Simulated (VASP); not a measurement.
# Si16CO in VASP: further runs

The runs below take Si16CO through single point, with PBE+D3(BJ).

Everything below comes from runs of VASP 6.6.1. Logs are shortened: lines on timing, memory, paths and dates and some standing lists are left out, and cuts for length are marked.

### 1 The cell of the first run

The cell holds a slab with vacuum, 18 atoms: a = 7.631 Å, b = 6.313 Å, c = 23.082 Å, α = 90.00°, β = 90.00°, γ = 90.00°.

### 2 Single point, PBE+D3(BJ)

INCAR reads:

```
SYSTEM = Si16CO
PREC = Accurate
ENCUT = 520
EDIFF = 1E-6
ISMEAR = 0
SIGMA = 0.05
LREAL = .FALSE.
LASPH = .TRUE.
NELM = 120
ALGO = Normal
ISIF = 2
LWAVE = .FALSE.
LCHARG = .FALSE.
LDIPOL = .TRUE.
IDIPOL = 3
DIPOL = 0.5 0.5 0.298
GGA = PE
IVDW = 12
NBANDS = 52
GGA_COMPAT = .FALSE.
NELMDL = -8
```

KPOINTS reads:

```
regular mesh
0
G
  4 4 1
  0 0 0
```

POSCAR reads:

```
Si16CO
1.0
    7.6310340394      0.0000000000      0.0000000000
    0.0000000000      6.3129357895      0.0000000000
    0.0000000000      0.0000000000     23.0818711397
Si O C
16 1 1
Direct
    0.0000000000      0.9369021388      0.1732961759
    0.5000000000      0.9369021388      0.1732961759
    0.0000000000      0.5630978612      0.1732961759
    0.5000000000      0.5630978612      0.1732961759
    0.2500000000      0.4369021388      0.2210152226
    0.7500000000      0.4369021388      0.2210152226
    0.2500000000      0.0630978612      0.2210152226
    0.7500000000      0.0630978612      0.2210152226
    0.2500000000      0.9332664454      0.3170352467
    0.7500000000      0.9332664454      0.3170352467
    0.2500000000      0.5667335546      0.3170352467
    0.7500000000      0.5667335546      0.3170352467
    0.0000000000      0.4266292815      0.3566379472
    0.5000000000      0.4266292815      0.3566379472
    0.0000000000      0.0733707185      0.3566379472
    0.5000000000      0.0733707185      0.3566379472
    0.0000000000      0.4266292815      0.5169369098
    0.0000000000      0.4266292815      0.5667595604
```

Potentials or basis: VASP PAW PBE potentials, release 64 (Si, O, C).

The run is started by

```
$ cat potpaw_PBE.64/Si/POTCAR potpaw_PBE.64/O/POTCAR potpaw_PBE.64/C/POTCAR > POTCAR
$ mpirun -np 1 vasp_std > vasp.out
```

OUTCAR:

```text
SYSTEM = Si16CO
   PREC = Accurate
   ENCUT = 520
   EDIFF = 1E-6
   ISMEAR = 0
   LREAL = .FALSE.
   LASPH = .TRUE.
   NELM = 120
   ISIF = 2
   GGA = PE
   IVDW = 12
   NELMDL = -8
 IVDW          = 12

 ion  position               nearest neighbor table
   1  0.000  0.937  0.173-   7 2.34   8 2.34   3 2.36
   2  0.500  0.937  0.173-   7 2.34   8 2.34   4 2.36
   3  0.000  0.563  0.173-   5 2.34   6 2.34   1 2.36
   4  0.500  0.563  0.173-   5 2.34   6 2.34   2 2.36
   5  0.250  0.437  0.221-   3 2.34   4 2.34   7 2.36  11 2.36
   6  0.750  0.437  0.221-   3 2.34   4 2.34   8 2.36  12 2.36
   7  0.250  0.063  0.221-   1 2.34   2 2.34   5 2.36   9 2.36
   8  0.750  0.063  0.221-   1 2.34   2 2.34   6 2.36  10 2.36
   9  0.250  0.933  0.317-  15 2.29  16 2.29  11 2.31   7 2.36
  10  0.750  0.933  0.317-  15 2.29  16 2.29  12 2.31   8 2.36
  11  0.250  0.567  0.317-  13 2.29  14 2.29   9 2.31   5 2.36
  12  0.750  0.567  0.317-  13 2.29  14 2.29  10 2.31   6 2.36
  13  0.000  0.427  0.357-  15 2.23  12 2.29  11 2.29
  14  0.500  0.427  0.357-  16 2.23  12 2.29  11 2.29
  15  0.000  0.073  0.357-  13 2.23  10 2.29   9 2.29
  16  0.500  0.073  0.357-  14 2.23  10 2.29   9 2.29
  17  0.000  0.427  0.517-  18 1.15
  18  0.000  0.427  0.567-  17 1.15

  LATTYP: Found a simple orthorhombic cell.
 ALAT       =     6.3129357895
 B/A-ratio  =     1.2087932293
 C/A-ratio  =     3.6562816270

  Lattice vectors:

 A1 = (   0.0000000000,  -6.3129357895,   0.0000000000)
 A2 = (   7.6310340394,   0.0000000000,   0.0000000000)
 A3 = (   0.0000000000,   0.0000000000,  23.0818711397)

Analysis of symmetry for initial positions (statically):
=====================================================================
 Subroutine PRICEL returns:
 Original cell was already a primitive cell.

 Routine SETGRP: Setting up the symmetry group for a
 simple orthorhombic supercell.

 Subroutine GETGRP returns: Found  2 space group operations
 (whereof  2 operations were pure point group operations)
 out of a pool of  8 trial point group operations.

The static configuration has the point symmetry C_1h.

Analysis of symmetry for dynamics (positions and initial velocities):
=====================================================================
 Subroutine PRICEL returns:
 Original cell was already a primitive cell.

 Routine SETGRP: Setting up the symmetry group for a
 simple orthorhombic supercell.

 Subroutine GETGRP returns: Found  2 space group operations
 (whereof  2 operations were pure point group operations)
 out of a pool of  8 trial point group operations.
[... 131 lines left out ...]
   EFERMI =   0.00;   METHOD = LEGACY
   ISMEAR =     0;   SIGMA  =   0.05  broadening in eV -4-tet -1-fermi 0-gaus
   EFERMI_NEDOS =   21; number of points for ismear=-14 and -15
   IALGO  =     38    algorithm
   IMIX   =      4    mixing-type and parameters
     AMIX     =   0.40;   BMIX     =  1.00
     AMIX_MAG =   1.60;   BMIX_MAG =  1.00
  volume/ion in A,a.u.               =      61.78       416.88
  Fermi-wavevector in a.u.,A,eV,Ry     =   0.663422  1.253687  5.988323  0.440129
  Thomas-Fermi vector in A             =   1.736797
   LORBIT       =      0    0 simple, 1 ext, 2 COOP (PROOUT), +10 PAW based schemes
   GGA     = PE    functional components
   LHFCALC =     F    Hartree Fock is set to
   AEXX    =    0.0000 exact exchange contribution
   IVDW    =    12    specifies the selected vdW correction
   LEPSILON=     F    determine dielectric tensor
   LRPA    =     F    only Hartree local field effects (RPA)
 non-spin polarized calculation
 Gauss-broadening in eV      SIGMA  =   0.05
  energy-cutoff  :      520.00
  volume of cell :     1111.95
 maximum number of plane-waves:     29992
 NGX is ok and might be reduce to    60
   NGX = 29   NGY = 23   NGZ = 85

 dipolmoment           0.000000      0.000000      0.000001 electrons x Angstroem

 number of electron      74.0000003 magnetization

 dipolmoment           0.000000      0.000000     -0.019823 electrons x Angstroem

 Free energy of the ion-electron system (eV)
  ---------------------------------------------------
  ext. energy  EPLUGINS =         0.00000000
  ---------------------------------------------------
  free energy    TOTEN  =       -93.54557485 eV

  energy without entropy =      -93.54087779  energy(sigma->0) =      -93.54322632

 E-fermi :  -1.4879     XC(G=0):  -3.7263

 val. band max:       -1.5387781571   @ k =   0.0000   0.2500   0.0000
 cond. band min:      -1.4413053914   @ k =   0.2500   0.5000   0.0000
 fundamental gap:      0.0974727657
 Fermi energy:        -1.4878964237

 k-point     1 :       0.0000    0.0000    0.0000
  band No.  band energies     occupation
      1     -26.1507      2.00000
      2     -13.1463      2.00000
      3     -11.8312      2.00000
      4     -11.4542      2.00000
      5     -11.0744      2.00000
      6     -10.7790      2.00000
[... 457 lines left out ...]
     48       1.8702      0.00000
     49       1.8864      0.00000
 [bands above 49 left out]

------------------------ aborting loop because EDIFF is reached ----------------------------------------

 vacuum level on the upper side and lower side of the slab       (xc-potential included)        -0.145        -0.070

 Edisp (eV)   -4.24347

 E8    (eV) :    -1.8312

  FORCE on cell =-STRESS in cart. coord.  units (eV):
  Direction    XX          YY          ZZ          XY          YZ          ZX
  --------------------------------------------------------------------------------------
  -------------------------------------------------------------------------------------
  Total       3.65931    -2.07098    -4.14987     0.00000     0.02711     0.00000
  in kB       5.27259    -2.98402    -5.97943     0.00000     0.03906     0.00000
  external pressure =       -1.23 kB  Pullay stress =        0.00 kB

 VOLUME and BASIS-vectors are now :
 -----------------------------------------------------------------------------
  energy-cutoff  :      520.00
  volume of cell :     1111.95
      direct lattice vectors                 reciprocal lattice vectors
     7.631034039  0.000000000  0.000000000     0.131043840  0.000000000  0.000000000
     0.000000000  6.312935790  0.000000000     0.000000000  0.158404906  0.000000000
     0.000000000  0.000000000 23.081871140     0.000000000  0.000000000  0.043324044

 POSITION                                       TOTAL-FORCE (eV/Angst)
 -----------------------------------------------------------------------------------
      0.00000      5.91460      4.00000         0.000000     -0.774628      0.626539
      3.81552      5.91460      4.00000         0.000000     -0.777603      0.632107
      0.00000      3.55480      4.00000         0.000000      0.775617      0.626186
      3.81552      3.55480      4.00000         0.000000      0.775144      0.620994
      1.90776      2.75814      5.10144        -0.002694      0.012449     -0.588113
      5.72328      2.75814      5.10144         0.002694      0.012449     -0.588113
[... 10 lines left out ...]
      0.00000      2.69328     11.93187         0.000000      0.010336      0.737911
      0.00000      2.69328     13.08187         0.000000     -0.003532     -0.736356
 -----------------------------------------------------------------------------------
    total drift:                               -0.000000     -0.000140     -0.001246

  FREE ENERGIE OF THE ION-ELECTRON SYSTEM (eV)
  ---------------------------------------------------
  free  energy   TOTEN  =       -97.7890471787 eV

  energy  without entropy=      -97.7843501143  energy(sigma->0) =      -97.78669865

 vacuum level on the upper side and lower side of the slab         3.077         3.163
```

stdout:

```text
POSCAR found type information on POSCAR SiO C
 POSCAR found :  3 types and      18 ions
 scaLAPACK will be used
 -----------------------------------------------------------------------------
|                                                                             |
|                                                                             |
|     You have a (more or less) 'large supercell' and for larger cells it     |
|     might be more efficient to use real-space projection operators.         |
|     Therefore, try LREAL= Auto in the INCAR file.                           |
|     Mind: For very accurate calculation, you might also keep the            |
|     reciprocal projection scheme (i.e. LREAL=.FALSE.).                      |
|                                                                             |
 -----------------------------------------------------------------------------

 LDA part: xc-table for (Slater+PW92), standard interpolation
 POSCAR, INCAR and KPOINTS ok, starting setup
 FFT: planning ... GRIDC
 FFT: planning ... GRID_SOFT
 FFT: planning ... GRID
 WAVECAR not read
 entering main loop
```

Wall time 24 min (1 thread of Oxide Virtual Turin-like, shared host); peak memory 1.1 GiB.

What came out:

```
Free energy                : -97.7890 eV
Largest force              : 1.002 eV/Å
Band gap on the k mesh     : zero (bands 37 and 38 overlap by 0.36 eV)
Dispersion energy per atom : -0.236 eV
```

Forces on the atoms (eV/Å):
```
Si   0.000 -0.775  0.627
Si   0.000 -0.778  0.632
Si   0.000  0.776  0.626
Si   0.000  0.775  0.621
Si  -0.003  0.012 -0.588
Si   0.003  0.012 -0.588
Si   0.002 -0.015 -0.591
Si  -0.002 -0.015 -0.591
Si  -0.004  0.002 -0.006
Si   0.004  0.002 -0.006
Si  -0.001  0.005  0.001
Si   0.001  0.005  0.001
Si   0.000 -0.075 -0.071
Si   0.000 -0.067 -0.022
Si   0.000  0.058 -0.019
Si   0.000  0.067 -0.029
O    0.000  0.010  0.738
C    0.000 -0.004 -0.736
```

### 3 Single point, PBE+D3(BJ)

INCAR reads:

```
SYSTEM = Si16CO
ALGO = Normal
DIPOL = 0.5 0.5 0.298
EDIFF = 1E-6
ENCUT = 520
GGA = PE
GGA_COMPAT = .False.
IDIPOL = 3
ISIF = 2
ISMEAR = 0
IVDW = 12
LASPH = .True.
LCHARG = .False.
LDIPOL = .True.
LREAL = .False.
LWAVE = .False.
NBANDS = 52
NELM = 120
NELMDL = -8
PREC = Accurate
SIGMA = 0.05
```

KPOINTS reads:

```
k-points
0
Gamma
  4 4 1
  0 0 0
```

POSCAR: that of step 2 with these lines changed.

```diff
@@ -24,3 +24,3 @@
     0.5000000000      0.0733707185      0.3566379472
-    0.0000000000      0.4266292815      0.5169369098
-    0.0000000000      0.4266292815      0.5667595604
+    0.0000000000      0.9266292815      0.5169369098
+    0.0000000000      0.9266292815      0.5667595604
```

Potentials or basis: VASP PAW PBE potentials, release 64 (Si, O, C).

The run is started by

```
$ cat potpaw_PBE.64/Si/POTCAR potpaw_PBE.64/O/POTCAR potpaw_PBE.64/C/POTCAR > POTCAR
$ mpirun -np 1 vasp_std > vasp.out
```

It took 30 min on 1 thread of Oxide Virtual Turin-like, shared host; peak memory 1.1 GiB.

The run converged. Its results:

| Quantity | Value |
| --- | --- |
| Free energy | -97.7959 eV |
| Largest force | 1.004 eV/Å |
| Band gap on the k mesh | zero (bands 37 and 38 overlap by 0.35 eV) |
| Dispersion energy per atom | -0.236 eV |

Forces in eV/Å, atoms in the order of the input:
```
Si   0.000 -0.777  0.626
Si   0.000 -0.778  0.623
Si   0.000  0.776  0.626
Si   0.000  0.780  0.632
Si   0.001  0.015 -0.590
Si  -0.001  0.015 -0.590
Si  -0.003 -0.013 -0.587
Si   0.003 -0.013 -0.587
Si  -0.001 -0.005  0.002
Si   0.001 -0.005  0.002
Si  -0.002 -0.001 -0.004
Si   0.002 -0.001 -0.004
Si   0.000 -0.066 -0.016
Si   0.000 -0.067 -0.029
Si   0.000  0.081 -0.056
Si   0.000  0.067 -0.023
O    0.000 -0.011  0.717
C    0.000  0.004 -0.740
```

Levels at points of the mesh, in eV from the Fermi level:
```
           k point  band 35  band 36  band 37  band 38  band 39  band 40
(0.00, 0.00, 0.00)    -0.60    -0.10    -0.07     0.06     0.28     1.20
(0.50, 0.00, 0.00)    -1.17    -0.11    -0.11     0.73     0.74     1.36
(0.00, 0.50, 0.00)    -0.98    -0.97    -0.52     0.23     0.44     0.74
(0.50, 0.50, 0.00)    -0.65    -0.46    -0.46     0.28     0.28     0.52
```

### 4 Single point, PBE+D3(BJ)

INCAR reads:

```
SYSTEM = Si16CO
ALGO     = Normal         ! electronic algorithm
DIPOL    = 0.5 0.5 0.298
EDIFF    = 1E-6           ! SCF threshold, eV
ENCUT    = 520            ! plane-wave cutoff, eV
GGA      = PE             ! functional
GGA_COMPAT= .False.      
IDIPOL   = 3            
ISIF     = 2              ! what is computed and relaxed
ISMEAR   = 0              ! smearing method
IVDW     = 12             ! dispersion correction
LASPH    = .True.         ! aspherical terms in the spheres
LCHARG   = .False.        ! write CHGCAR
LDIPOL   = .True.       
LREAL    = .False.        ! projectors in reciprocal space
LWAVE    = .False.        ! write WAVECAR
NBANDS   = 52             ! bands
NELM     = 120            ! most SCF steps
NELMDL   = -8           
PREC     = Accurate       ! precision mode
SIGMA    = 0.05           ! smearing width, eV
```

KPOINTS is that of step 3.

POSCAR: that of step 3 with these lines changed.

```diff
@@ -24,3 +24,3 @@
     0.5000000000      0.0733707185      0.3566379472
-    0.0000000000      0.9266292815      0.5169369098
-    0.0000000000      0.9266292815      0.5667595604
+    0.2500000000      0.4266292815      0.5169369098
+    0.2500000000      0.4266292815      0.5667595604
```

The run is started by

```
$ cat potpaw_PBE.64/Si/POTCAR potpaw_PBE.64/O/POTCAR potpaw_PBE.64/C/POTCAR > POTCAR
$ mpirun -np 1 vasp_std > vasp.out
```

It took 21 min on 1 thread of Oxide Virtual Turin-like, shared host; peak memory 1.2 GiB.

Results (log left out):

```yaml
Free_energy: -97.8015 eV
Largest_force: 0.999 eV/Å
Band_gap_on_the_k_mesh: zero (bands 37 and 38 overlap by 0.36 eV)
Dispersion_energy_per_atom: -0.236 eV
```

Forces on the atoms (eV/Å):
```
Si   0.001 -0.777  0.628
Si  -0.001 -0.777  0.628
Si  -0.001  0.776  0.625
Si   0.001  0.776  0.625
Si   0.000  0.013 -0.587
Si   0.000  0.014 -0.589
Si   0.000 -0.015 -0.590
Si   0.000 -0.014 -0.591
Si   0.000 -0.001 -0.004
Si   0.000 -0.001 -0.004
Si   0.000  0.005  0.004
Si   0.000  0.002 -0.003
Si   0.002 -0.068 -0.029
Si  -0.002 -0.068 -0.029
Si   0.000  0.067 -0.023
Si   0.000  0.067 -0.023
O    0.000  0.002  0.707
C    0.000 -0.002 -0.744
```

Levels at points of the mesh, in eV from the Fermi level:
```csv
k point,band 35,band 36,band 37,band 38,band 39,band 40
"(0.00, 0.00, 0.00)",-0.60,-0.10,-0.07,0.06,0.28,1.20
"(0.50, 0.00, 0.00)",-1.17,-0.11,-0.11,0.73,0.74,1.36
"(0.00, 0.50, 0.00)",-0.98,-0.97,-0.53,0.23,0.44,0.74
"(0.50, 0.50, 0.00)",-0.65,-0.46,-0.46,0.28,0.28,0.52
```

### 5 The runs side by side

```tsv
cell	gap on the mesh (eV)	largest force (eV/Å)
as given, atomic positions A	none	1.00
as given, atomic positions B	none	1.00
as given, atomic positions C	none	1.00
```

Alike in all rows: task single point; level PBE+D3(BJ); potentials or basis VASP PAW PBE potentials, release 64 (Si, O, C); no spin polarisation; k mesh 4 × 4 × 1; cutoff (eV) 520; smearing gaussian 0.05 eV.

Absolute energies hang on the potentials; compare differences alone.

The gap in the log of VASP goes by the Fermi energy; the results here count the filled bands.